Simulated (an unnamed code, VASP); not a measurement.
# Cross-check of ZrO2 (Cubic zirconia) between VASP and the unnamed code, part 2 of 3

Aim: how closely do two programs agree when they are given the same cell, functional and k mesh? The cell is taken from a series of runs on this material, whose earlier steps may have relaxed, scaled, displaced or heated it; both programs get it as it stands.

VASP 6.6.1 and the unnamed code.

So far: The starting structure; the unnamed code: zone-centre phonons, LDA.

## (3) VASP: zone-centre phonons, LDA

Level of this step: LDA; plane waves and PAW (O, Zr_sv) (VASP).

The same cell, functional (in two slightly different forms) and mesh now go to VASP, with its own data sets.

Lines of VASP's logs that name or quote its potential files are left out.

File INCAR:

```
SYSTEM = ZrO2
PREC = Accurate
ENCUT = 600
EDIFF = 1E-08
NELM = 120
ISMEAR = 0
SIGMA = 0.01
LREAL = .FALSE.
ALGO = Normal
GGA = CA
NBANDS = 18
LASPH = .TRUE.
LORBIT = 11
LWAVE = .FALSE.
LCHARG = .FALSE.
ISIF = 2
IBRION = 8
LEPSILON = .TRUE.
GGA_COMPAT = .FALSE.
EFERMI = MIDGAP
KPAR = 2
```

File POSCAR:

```
ZrO2
1.0
    0.0000000000      2.5635016107      2.4940149168
    2.5635016107      0.0000000000      2.4940149168
    2.5635016107      2.5635016107      0.0000000000
O Zr
2 1
Direct
    0.2500000000      0.2500000000      0.2500000000
    0.7500000000      0.7500000000      0.7500000000
    0.0000000000      0.0000000000      0.0000000000
```

File KPOINTS:

```
Automatic mesh
0
Gamma
8 8 8
0 0 0
```

PAW data sets: O and Zr_sv (LDA family, release 64).

Command:

```sh
> mpirun -np 2 vasp_std
```

Output:

```text
[banner, memory and clock lines left out]
running    2 mpi-ranks, on    1 nodes
 distrk:  each k-point on    1 cores,    2 groups
 distr:  one band on    1 cores,    1 groups

 POSCAR found type information on POSCAR O Zr
 POSCAR found :  2 types and       3 ions
 LDA part: xc-table for (Slater(with rela. corr.)+CA(PZ))
 , standard interpolation
 POSCAR, INCAR and KPOINTS ok, starting setup
 FFT: planning ... GRIDC
 FFT: planning ... GRID_SOFT
 FFT: planning ... GRID
 WAVECAR not read
 entering main loop
       N       E                     dE             d eps       ncg     rms          rms(c)
DAV:   1     0.203668465314E+03    0.20367E+03   -0.15646E+04  2124   0.153E+03
DAV:   2    -0.271548079830E+02   -0.23082E+03   -0.22400E+03  2636   0.380E+02
DAV:   3    -0.371929082243E+02   -0.10038E+02   -0.99972E+01  2806   0.773E+01
DAV:   4    -0.375183178522E+02   -0.32541E+00   -0.32513E+00  2938   0.105E+01
DAV:   5    -0.375240044658E+02   -0.56866E-02   -0.56864E-02  2724   0.134E+00    0.248E+01
DAV:   6    -0.315176304506E+02    0.60064E+01   -0.25278E+01  2210   0.409E+01    0.905E+00
DAV:   7    -0.314012888745E+02    0.11634E+00   -0.13867E+00  2892   0.866E+00    0.706E+00
DAV:   8    -0.313329057029E+02    0.68383E-01   -0.24307E-01  2174   0.458E+00    0.933E-01
DAV:   9    -0.313296372646E+02    0.32684E-02   -0.24710E-02  2528   0.122E+00    0.470E-01
DAV:  10    -0.313296614418E+02   -0.24177E-04   -0.38408E-03  2290   0.625E-01    0.212E-01
DAV:  11    -0.313296197201E+02    0.41722E-04   -0.96138E-04  2164   0.298E-01    0.105E-01
DAV:  12    -0.313295739750E+02    0.45745E-04   -0.17587E-04  2222   0.116E-01    0.695E-03
DAV:  13    -0.313295738452E+02    0.12979E-06   -0.31102E-06  2534   0.170E-02    0.383E-03
DAV:  14    -0.313295737574E+02    0.87840E-07   -0.47639E-07  2688   0.505E-03    0.453E-03
DAV:  15    -0.313295737307E+02    0.26696E-07   -0.77211E-08  2328   0.267E-03    0.561E-04
DAV:  16    -0.313295737299E+02    0.77716E-09   -0.52234E-09  1116   0.593E-04
   1 F= -.31329574E+02 E0= -.31329574E+02  d E =0.000000E+00
 Linear response reoptimize wavefunctions to high precision
DAV:   1    -0.313295737297E+02    0.16053E-09   -0.39865E-09  2362   0.414E-04
DAV:   2    -0.313295737298E+02   -0.58662E-10   -0.82035E-11  1074   0.659E-05
 Linear response G [H, r] |phi>, progress :
  Direction:   1
       N       E                     dE             d eps       ncg     rms
RMM:   1    -0.899107482991E+02   -0.89911E+02    0.70635E+02  4706   0.159E+02
RMM:   2    -0.914547584075E+02   -0.15440E+01   -0.19474E+01  3784   0.292E+01
RMM:   3    -0.930165538107E+02   -0.15618E+01   -0.99727E+00  4694   0.968E+00
RMM:   4    -0.932154448729E+02   -0.19889E+00   -0.14841E+00  4951   0.390E+00
RMM:   5    -0.932563437711E+02   -0.40899E-01   -0.27215E-01  4965   0.148E+00
RMM:   6    -0.932636817191E+02   -0.73379E-02   -0.59216E-02  4959   0.625E-01
RMM:   7    -0.932649296354E+02   -0.12479E-02    0.10975E-02  4786   0.250E-01
RMM:   8    -0.932651496422E+02   -0.22001E-03    0.42087E-02  4814   0.118E-01
RMM:   9    -0.932652070088E+02   -0.57367E-04    0.26718E-02  4840   0.590E-02
RMM:  10    -0.932652220267E+02   -0.15018E-04    0.19913E-02  4812   0.312E-02
RMM:  11    -0.932652256327E+02   -0.36061E-05    0.10142E-02  4778   0.168E-02
RMM:  12    -0.932652241178E+02    0.15149E-05    0.75605E-03  4671   0.921E-03
RMM:  13    -0.932652239352E+02    0.18261E-06    0.48493E-03  4477   0.515E-03
RMM:  14    -0.932652227591E+02    0.11761E-05    0.30482E-03  4209   0.294E-03
[...]
RMM:  20    -0.932652216230E+02    0.42364E-07    0.20581E-04  2811   0.229E-04
RMM:  21    -0.932652216194E+02    0.36802E-08    0.11206E-04  2688   0.186E-04
RMM:  22    -0.932652215720E+02    0.47345E-07    0.76024E-05  2610   0.162E-04
RMM:  23    -0.932652215618E+02    0.10215E-07    0.41718E-05  2518   0.147E-04
RMM:  24    -0.932652215473E+02    0.14469E-07    0.26618E-05  2426   0.139E-04
RMM:  25    -0.932652215543E+02   -0.70084E-08    0.11925E-05  2355   0.133E-04
RMM:  26    -0.932652215617E+02   -0.73445E-08    0.71769E-06  2328   0.131E-04
RMM:  27    -0.932652215533E+02    0.84172E-08    0.34652E-06  2272   0.129E-04
 Linear response G [H, r] |phi>, progress :
  Direction:   2
       N       E                     dE             d eps       ncg     rms
RMM:   1    -0.898842809856E+02   -0.89884E+02    0.68965E+02  4671   0.157E+02
RMM:   2    -0.901434275445E+02   -0.25915E+00   -0.17001E+01  3762   0.277E+01
RMM:   3    -0.915244460064E+02   -0.13810E+01   -0.85509E+00  4636   0.902E+00
[...]
RMM:  10    -0.447179931346E+00   -0.12723E-04   -0.25875E-05  4911   0.523E-03    0.719E-04
RMM:  11    -0.447187396032E+00   -0.74647E-05   -0.14434E-05  4746   0.263E-03    0.331E-04
RMM:  12    -0.447187872170E+00   -0.47614E-06   -0.84163E-06  4810   0.140E-03    0.584E-05
RMM:  13    -0.447188029191E+00   -0.15702E-06   -0.48726E-06  4329   0.666E-04    0.643E-05
RMM:  14    -0.447188071547E+00   -0.42356E-07   -0.28737E-06  4256   0.361E-04    0.680E-06
 change of polarisation eV/A/(eV/A) component  3 :    -0.009     0.019     0.858
 dielectric tensor                  component  3 :    -0.047     0.103     5.738
 Linear response DOF=           4
 Linear response progress:
  Degree of freedom:   1/  4
[...]
Born effective charge ion    1 direction 1 :  -2.898   0.000   0.000
 Linear response progress:
  Degree of freedom:   2/  4
       N       E                     dE             d eps       ncg     rms          rms(c)
RMM:   1    -0.370862760418E+00   -0.37086E+00    0.17036E-01  7569   0.351E+00
RMM:   2    -0.358174201419E+00    0.12689E-01   -0.11302E-02  6217   0.681E-01    0.198E-01
RMM:   3    -0.359584399177E+00   -0.14102E-02   -0.22243E-03  6701   0.244E-01    0.107E-01
RMM:   4    -0.361361494916E+00   -0.17771E-02   -0.78901E-04  6603   0.167E-01    0.218E-02
RMM:   5    -0.361458844064E+00   -0.97349E-04   -0.29203E-04  7787   0.582E-02    0.622E-03
RMM:   6    -0.361494488120E+00   -0.35644E-04   -0.38336E-05  8074   0.212E-02    0.379E-03
RMM:   7    -0.361477311044E+00    0.17177E-04   -0.81833E-06  7796   0.980E-03    0.113E-03
RMM:   8    -0.361489847706E+00   -0.12537E-04   -0.16395E-06  7959   0.453E-03    0.555E-04
RMM:   9    -0.361494403255E+00   -0.45555E-05   -0.28950E-06  8352   0.223E-03    0.139E-04
RMM:  10    -0.361494398534E+00    0.47216E-08   -0.10613E-06  8423   0.103E-03    0.690E-05
RMM:  11    -0.361493871820E+00    0.52671E-06   -0.16416E-08  8501   0.522E-04    0.375E-05
RMM:  12    -0.361493994955E+00   -0.12313E-06   -0.44370E-07  8414   0.265E-04    0.148E-05
RMM:  13    -0.361494123977E+00   -0.12902E-06    0.47215E-09  8587   0.140E-04    0.687E-06
RMM:  14    -0.361494124725E+00   -0.74869E-09   -0.89409E-08  8573   0.740E-05    0.392E-06
 first order change of Fermi-energy   0.20173E-03
 force on displaced ion       1 direction 3 :   0.000   0.000 -11.268
 Born effective charge ion    1 direction 3 :   0.000   0.000  -2.811
 Linear response progress:
  Degree of freedom:   3/  4
       N       E                     dE             d eps       ncg     rms          rms(c)
RMM:   1    -0.709864101341E+00   -0.70986E+00    0.18470E+00  4227   0.121E+01
RMM:   2    -0.667777386074E+00    0.42087E-01   -0.99911E-02  5297   0.220E+00    0.201E-01
RMM:   3    -0.669441520447E+00   -0.16641E-02   -0.30211E-02  6165   0.646E-01    0.753E-02
RMM:   4    -0.671075604224E+00   -0.16341E-02   -0.89677E-03  7934   0.272E-01    0.450E-02
RMM:   5    -0.671399250750E+00   -0.32365E-03   -0.65054E-04  7855   0.957E-02    0.157E-02
RMM:   6    -0.671375069814E+00    0.24181E-04   -0.12544E-04  8078   0.423E-02    0.230E-03
RMM:   7    -0.671357747393E+00    0.17322E-04   -0.23989E-05  8308   0.188E-02    0.171E-03
RMM:   8    -0.671357091235E+00    0.65616E-06   -0.86939E-06  8198   0.940E-03    0.125E-03
RMM:   9    -0.671358171069E+00   -0.10798E-05   -0.59344E-06  8079   0.531E-03    0.392E-04
RMM:  10    -0.671359247599E+00   -0.10765E-05   -0.40367E-06  8432   0.306E-03    0.119E-04
RMM:  11    -0.671359093483E+00    0.15412E-06   -0.43302E-06  8636   0.195E-03    0.102E-04
RMM:  12    -0.671359353462E+00   -0.25998E-06   -0.22123E-06  8609   0.123E-03    0.108E-04
RMM:  13    -0.671358473070E+00    0.88039E-06   -0.23147E-06  8123   0.874E-04    0.126E-04
RMM:  14    -0.671359279206E+00   -0.80614E-06   -0.14415E-06  8210   0.633E-04    0.972E-05
[...]
RMM:  22    -0.671363814859E+00   -0.52721E-07   -0.22033E-07  8162   0.759E-05    0.302E-06
RMM:  23    -0.671363896928E+00   -0.82069E-07   -0.18784E-07  8053   0.608E-05    0.182E-06
RMM:  24    -0.671363972605E+00   -0.75677E-07   -0.13728E-07  7820   0.487E-05    0.128E-06
RMM:  25    -0.671364009889E+00   -0.37283E-07   -0.11662E-07  7570   0.387E-05    0.840E-07
RMM:  26    -0.671364065087E+00   -0.55198E-07   -0.83862E-08  7307   0.317E-05    0.178E-07
RMM:  27    -0.671364049520E+00    0.15566E-07   -0.71586E-08  5476   0.248E-05    0.137E-06
RMM:  28    -0.671364078225E+00   -0.28705E-07   -0.51767E-08  5540   0.204E-05    0.100E-06
RMM:  29    -0.671364086464E+00   -0.82387E-08   -0.44079E-08  5207   0.166E-05    0.128E-06
 first order change of Fermi-energy   0.13511E-03
 force on displaced ion       3 direction 1 :  -4.611   0.000   0.000
 Born effective charge ion    3 direction 1 :   5.796   0.000   0.000
 Linear response progress:
  Degree of freedom:   4/  4
       N       E                     dE             d eps       ncg     rms          rms(c)
RMM:   1    -0.710310541447E+00   -0.71031E+00    0.17955E+00  2688   0.120E+01
RMM:   2    -0.669163626313E+00    0.41147E-01   -0.95432E-02  3286   0.212E+00    0.201E-01
RMM:   3    -0.670946879570E+00   -0.17833E-02   -0.30195E-02  3702   0.628E-01    0.751E-02
RMM:   4    -0.672631817749E+00   -0.16849E-02   -0.91493E-03  4708   0.269E-01    0.458E-02
RMM:   5    -0.672941439547E+00   -0.30962E-03   -0.61591E-04  4651   0.939E-02    0.130E-02
RMM:   6    -0.672920530873E+00    0.20909E-04   -0.12887E-04  4854   0.405E-02    0.269E-03
RMM:   7    -0.672903971187E+00    0.16560E-04   -0.22897E-05  4929   0.178E-02    0.154E-03
RMM:   8    -0.672903587001E+00    0.38419E-06   -0.21372E-05  4858   0.876E-03    0.117E-03
RMM:   9    -0.672904722918E+00   -0.11359E-05   -0.11446E-05  4792   0.502E-03    0.315E-04
RMM:  10    -0.672905395282E+00   -0.67236E-06   -0.61649E-06  5058   0.288E-03    0.795E-05
RMM:  11    -0.672905452759E+00   -0.57477E-07   -0.44072E-06  5160   0.185E-03    0.120E-04
RMM:  12    -0.672905776909E+00   -0.32415E-06   -0.29064E-06  5133   0.119E-03    0.118E-04
RMM:  13    -0.672905026998E+00    0.74991E-06   -0.23127E-06  4808   0.861E-04    0.117E-04
RMM:  14    -0.672906520408E+00   -0.14934E-05   -0.15267E-06  4791   0.671E-04    0.908E-05
[...]
RMM:  18    -0.672910188331E+00   -0.76917E-07   -0.30979E-07  4950   0.219E-04    0.193E-05
RMM:  19    -0.672909484918E+00    0.70341E-06   -0.15075E-07  4264   0.185E-04    0.165E-05
RMM:  20    -0.672909688594E+00   -0.20368E-06   -0.11532E-07  4521   0.135E-04    0.139E-05
RMM:  21    -0.672909836945E+00   -0.14835E-06   -0.14235E-08  4784   0.107E-04    0.125E-05
RMM:  22    -0.672910112228E+00   -0.27528E-06   -0.46528E-09  4419   0.899E-05    0.574E-06
RMM:  23    -0.672910310679E+00   -0.19845E-06    0.53548E-08  4573   0.724E-05    0.103E-06
RMM:  24    -0.672910346054E+00   -0.35376E-07    0.43679E-08  4839   0.547E-05    0.159E-06
RMM:  25    -0.672910346307E+00   -0.25235E-09    0.80856E-08  3575   0.435E-05    0.305E-06
 first order change of Fermi-energy  -0.29218E-03
 force on displaced ion       3 direction 3 :   0.000   0.000  -4.723
 Born effective charge ion    3 direction 3 :   0.000   0.000   5.621
 Born effective charges drift removed
 Linear response finished
```

(Part 2 of 3 ends here.)

[Lines on the potential files, build, host, timing and source positions are cut from VASP's logs without a mark.]

[Logs are printed without paths, hosts, clocks, repeated set-up lines and the standing remarks that a program may print on its own settings, such as how far it seeks lower states.]

[Hosts, paths, dates, database ids (printed as entryN), source tags and the programs' standing remarks are cut or masked in the printed files.]

[VASP runs that did not converge can be left out without a line of their own.]
